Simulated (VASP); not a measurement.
# YCu (P1) in VASP: a series of runs

Runs on YCu. Level: PBEsol. Tasks: single point.

Program: VASP 6.6.1. These are calculated values, not measurements. Logs are shortened: lines on timing, memory, paths and dates and some standing lists are left out, and cuts for length are marked.

### 1 The cell of the first run

The typed cell holds 2 atoms: a = 3.417 Å, b = 3.437 Å, c = 3.480 Å, α = 90.67°, β = 89.45°, γ = 91.65°.

### 2 Single point, PBEsol

Input file INCAR:

```
ALGO = Normal ; EDIFF = 1E-7
ENCUT = 520 ; GGA = PS
ISIF = 2 ; ISMEAR = 1
LASPH = True ; LCHARG = False
LREAL = False ; LWAVE = False
NBANDS = 18 ; NELM = 80
PREC = Accurate ; SIGMA = 0.15
```

Input file KPOINTS:

```
k-points
0
Gamma
  6 6 6
```

Input file POSCAR:

```
YCu
1.0
    3.4164600000     -0.0493500000      0.0163300000
   -0.0493500000      3.4368700000     -0.0201600000
    0.0163300000     -0.0201600000      3.4797300000
Y Cu
1 1
Direct
    0.0068400000      0.0034200000      0.0046600000
    0.5212489292      0.5109232163      0.5095653985
```

Potentials or basis: VASP PAW PBE potentials, release 64 (Y_sv, Cu).

The run is started by

```console
$ cat potpaw_PBE.64/Y_sv/POTCAR potpaw_PBE.64/Cu/POTCAR > POTCAR
$ mpirun -np 1 vasp_std > vasp.out
```

OUTCAR:

```text
EDIFF = 1E-7
   ENCUT = 520
   GGA = PS
   ISIF = 2
   ISMEAR = 1
   LASPH = True
   LREAL = False
   NELM = 80
   PREC = Accurate

 ion  position               nearest neighbor table
   1  0.007  0.003  0.005-   2 2.90   2 2.93   2 2.99   2 2.99   2 2.99   2 3.00   2 3.01   2 3.06

   2  0.521  0.511  0.510-   1 2.90   1 2.93   1 2.99   1 2.99   1 2.99   1 3.00   1 3.01   1 3.06

  LATTYP: Found a triclinic cell.
 ALAT       =     3.4168554290
 B/A-ratio  =     1.4341063639
 C/A-ratio  =     1.7503426187
 COS(alpha) =     0.0015182056
 COS(beta)  =     0.5823238391
 COS(gamma) =     0.7040838320

  Lattice vectors:

 A1 = (   3.4164600000,  -0.0493500000,   0.0163300000)
 A2 = (   3.4327900000,  -0.0695100000,   3.4960600000)
 A3 = (   3.4494800000,  -3.4660600000,  -3.4432400000)

Analysis of symmetry for initial positions (statically):
=====================================================================
 Subroutine PRICEL returns:
 Original cell was already a primitive cell.

 Routine SETGRP: Setting up the symmetry group for a
 triclinic supercell.

 Subroutine GETGRP returns: Found  1 space group operations
 (whereof  1 operations were pure point group operations)
 out of a pool of  2 trial point group operations.

The static configuration has the point symmetry C_1 .

Analysis of symmetry for dynamics (positions and initial velocities):
=====================================================================
 Subroutine PRICEL returns:
 Original cell was already a primitive cell.

 Routine SETGRP: Setting up the symmetry group for a
 triclinic supercell.

 Subroutine GETGRP returns: Found  1 space group operations
 (whereof  1 operations were pure point group operations)
 out of a pool of  2 trial point group operations.

The dynamic configuration has the point symmetry C_1 .

 Subroutine INISYM returns: Found  1 space group operations
 (whereof  1 operations are pure point group operations),
 and found     1 'primitive' translations

----------------------------------------------------------------------------------------

                                     Primitive cell

  volume of cell :      40.8480

  direct lattice vectors                    reciprocal lattice vectors
     3.416460000 -0.049350000  0.016330000     0.292767692  0.004195933 -0.001349618
[... 84 lines left out ...]
   ENCUT  =  520.0 eV  38.22 Ry    6.18 a.u.   6.35  6.39  6.47*2*pi/ulx,y,z
   NELM   =     80;   NELMIN=  2; NELMDL= -5     # of ELM steps
   EDIFF  = 0.1E-06   stopping-criterion for ELM
   LREAL  =      F    real-space projection
   EDIFFG = 0.1E-05   stopping-criterion for IOM
   NSW    =      0    number of steps for IOM
   IBRION =     -1    ionic relax: 0-MD 1-quasi-New 2-CG
   NFREE  =      0    steps in history (QN), initial steepest desc. (CG)
   ISIF   =      2    stress and relaxation
   ISYM   =      2    0-nonsym 1-usesym 2-fastsym
   POTIM  = 0.5000    time-step for ionic-motion
   TEBEG  =    0.0;   TEEND  =   0.0 temperature during run
   PSTRESS=    0.0 pullay stress
   NELECT =      22.0000    total number of electrons
   NUPDOWN=      -1.0000    fix difference up-down
   EMIN   =  10.00;   EMAX   =-10.00  energy-range for DOS
   EFERMI =   0.00;   METHOD = LEGACY
   ISMEAR =     1;   SIGMA  =   0.15  broadening in eV -4-tet -1-fermi 0-gaus
   EFERMI_NEDOS =   21; number of points for ismear=-14 and -15
   IALGO  =     38    algorithm
   IMIX   =      4    mixing-type and parameters
     AMIX     =   0.40;   BMIX     =  1.00
     AMIX_MAG =   1.60;   BMIX_MAG =  1.00
  volume/ion in A,a.u.               =      20.42       137.83
  Fermi-wavevector in a.u.,A,eV,Ry     =   1.331963  2.517045 24.138440  1.774125
  Thomas-Fermi vector in A             =   2.460934
   LORBIT       =      0    0 simple, 1 ext, 2 COOP (PROOUT), +10 PAW based schemes
   GGA     = PS    functional components
   LHFCALC =     F    Hartree Fock is set to
   AEXX    =    0.0000 exact exchange contribution
   IVDW    =     0    specifies the selected vdW correction
   LEPSILON=     F    determine dielectric tensor
   LRPA    =     F    only Hartree local field effects (RPA)
 non-spin polarized calculation
 Methfessel and Paxton  Order N= 1 SIGMA  =   0.15
  energy-cutoff  :      520.00
  volume of cell :       40.85
 maximum number of plane-waves:      1112
 NGX is ok and might be reduce to    28
   NGX = 13   NGY = 13   NGZ = 13

 number of electron      21.9999992 magnetization

 Free energy of the ion-electron system (eV)
  ---------------------------------------------------
  ext. energy  EPLUGINS =         0.00000000
  ---------------------------------------------------
  free energy    TOTEN  =       -11.57315003 eV

  energy without entropy =      -11.57655334  energy(sigma->0) =      -11.57428446

 E-fermi :   4.5973     XC(G=0): -10.9063

 val. band max:        4.5818858559   @ k =   0.5000   0.1667   0.5000
 cond. band min:       4.6920940711   @ k =   0.5000   0.5000   0.1667
 fundamental gap:      0.1102082152
 Fermi energy:         4.5973122945

 k-point     1 :       0.0000    0.0000    0.0000
  band No.  band energies     occupation
      1     -37.8202      2.00000
      2     -17.6548      2.00000
      3     -17.6387      2.00000
      4     -17.6211      2.00000
      5      -1.8465      2.00000
      6       1.0585      2.00000
[... 481 lines left out ...]
      5       1.0074      2.00000
      6       1.3544      2.00000
[... 10 lines left out ...]
     17      14.0215      0.00000
     18      14.6239      0.00000

 [... further k-points ...]

------------------------ aborting loop because EDIFF is reached ----------------------------------------

  FORCE on cell =-STRESS in cart. coord.  units (eV):
  Direction    XX          YY          ZZ          XY          YZ          ZX
  --------------------------------------------------------------------------------------
  -------------------------------------------------------------------------------------
  Total       -0.0607679     -0.2109656     -0.4909185      0.2431266      0.1008297     -0.0595848
  in kB       -2.3834922     -8.2746835    -19.2552552      9.5361348      3.9548330     -2.3370883
  external PRESSURE =      -9.9711436 kB  Pullay stress =       0.0000000 kB

 VOLUME and BASIS-vectors are now :
 -----------------------------------------------------------------------------
  energy-cutoff  :      520.00
  volume of cell :       40.85
      direct lattice vectors                 reciprocal lattice vectors
     3.416460000 -0.049350000  0.016330000     0.292767692  0.004195933 -0.001349618
    -0.049350000  3.436870000 -0.020160000     0.004195933  0.291032441  0.001666421
     0.016330000 -0.020160000  3.479730000    -0.001349618  0.001666421  0.287394607

 POSITION                                       TOTAL-FORCE (eV/Angst)
 -----------------------------------------------------------------------------------
      0.02328      0.01132      0.01626         0.142563      0.088678      0.045521
      1.76393      1.71998      1.77136        -0.142563     -0.088678     -0.045521
 -----------------------------------------------------------------------------------
    total drift:                               -0.000340      0.001011      0.000479

  FREE ENERGIE OF THE ION-ELECTRON SYSTEM (eV)
  ---------------------------------------------------
  free  energy   TOTEN  =       -11.5731500254 eV

  energy  without entropy=      -11.5765533407  energy(sigma->0) =      -11.57428446
```

OSZICAR:

```text
N       E                     dE             d eps       ncg     rms          rms(c)
DAV:   1     0.120058057454E+03    0.12006E+03   -0.10962E+04  4048   0.156E+03
DAV:   2    -0.678359680936E+01   -0.12684E+03   -0.12178E+03  4278   0.311E+02
[... 11 lines left out ...]
DAV:  14    -0.115731533807E+02    0.34604E-03   -0.23012E-03  5486   0.330E-01    0.596E-02
DAV:  15    -0.115731947598E+02   -0.41379E-04   -0.26196E-04  4968   0.120E-01    0.170E-01
DAV:  16    -0.115731781270E+02    0.16633E-04   -0.11442E-05  5420   0.385E-02    0.143E-01
DAV:  17    -0.115731492654E+02    0.28862E-04   -0.12436E-04  4622   0.962E-02    0.175E-02
DAV:  18    -0.115731500290E+02   -0.76358E-06   -0.12404E-05  5204   0.282E-02    0.113E-02
DAV:  19    -0.115731500254E+02    0.35807E-08   -0.26818E-07  4218   0.332E-03
   1 F= -.11573150E+02 E0= -.11574284E+02  d E =0.340332E-02
```

Run time: 1.7 min. Hardware: 1 thread of Intel Xeon 6975P-C, shared host; peak memory 0.24 GiB.

What came out:

```
Free energy            : -11.5732 eV
Pressure               : -1.0 GPa
Largest force          : 0.174 eV/Å
Band gap on the k mesh : zero (band 11 reaches 5.36 eV, above the bottom of band 12 at 3.11 eV)
```

Forces on the atoms (eV/Å):
```
Y    0.143  0.089  0.046
Cu  -0.143 -0.089 -0.046
```

Caveat: the PAW data sets were made with another functional, which shifts forces and pressure a little.

### 3 Single point, PBEsol

Input file INCAR:

```
SYSTEM = YCu
ALGO     = Normal         ! electronic algorithm
EDIFF    = 1E-6           ! SCF threshold, eV
ENCUT    = 520            ! plane-wave cutoff, eV
GGA      = PS             ! functional
ISIF     = 2              ! what is computed and relaxed
ISMEAR   = 1              ! smearing method
LASPH    = .TRUE.         ! aspherical terms in the spheres
LCHARG   = .FALSE.        ! write CHGCAR
LREAL    = .FALSE.        ! projectors in reciprocal space
LWAVE    = .FALSE.        ! write WAVECAR
NBANDS   = 18             ! bands
NELM     = 80             ! most SCF steps
PREC     = Accurate       ! precision mode
SIGMA    = 0.15           ! smearing width, eV
```

Input file KPOINTS:

```
k-points
0
G
  6 6 6
  0 0 0
```

POSCAR: that of step 2 with these lines changed.

```diff
@@ -9,2 +9,2 @@
     0.0068400000      0.0034200000      0.0046600000
-    0.5212489292      0.5109232163      0.5095653985
+    0.5271042831      0.5110071349      0.5095384061
```

Potentials or basis: VASP PAW PBE potentials, release 64 (Y_sv, Cu).

The run is started by

```console
$ cat potpaw_PBE.64/Y_sv/POTCAR potpaw_PBE.64/Cu/POTCAR > POTCAR
$ mpirun -np 1 vasp_std > vasp.out
```

Run time: 2.1 min. Hardware: 1 thread of Intel Xeon 6975P-C, shared host; peak memory 0.24 GiB.

It converged, with:

- Free energy: -11.5697 eV
- Pressure: -1.0 GPa
- Largest force: 0.225 eV/Å
- Band gap on the k mesh: zero (band 11 reaches 5.36 eV, above the bottom of band 12 at 3.11 eV)

Forces on the atoms (eV/Å):
```
Y    0.198  0.097  0.044
Cu  -0.198 -0.097 -0.044
```

Stress tensor (GPa, compression positive):
```
-0.24  0.97 -0.22
 0.97 -0.80  0.40
-0.22  0.40 -1.90
```

Levels at points of the mesh, in eV from the Fermi level:
```tsv
k point	band 9	band 10	band 11	band 12	band 13	band 14
(0.00, 0.00, 0.00)	-2.77	-2.74	0.56	0.62	4.92	4.95
(0.50, 0.00, 0.00)	-2.82	-2.71	-1.89	0.49	1.76	1.96
(0.00, 0.50, 0.00)	-2.82	-2.70	-1.93	0.46	1.77	2.05
(0.50, 0.50, 0.00)	-2.48	-1.90	0.67	0.92	1.21	3.43
(0.00, 0.00, 0.50)	-2.82	-2.69	-2.01	0.42	1.89	2.12
(0.50, 0.00, 0.50)	-2.49	-1.95	0.69	0.81	1.06	3.53
(0.00, 0.50, 0.50)	-2.50	-1.98	0.68	0.80	0.97	3.59
(0.50, 0.50, 0.50)	-2.46	-1.64	-1.58	-1.48	1.78	6.37
```

Caveat: the PAW data sets were made with another functional, which shifts forces and pressure a little.
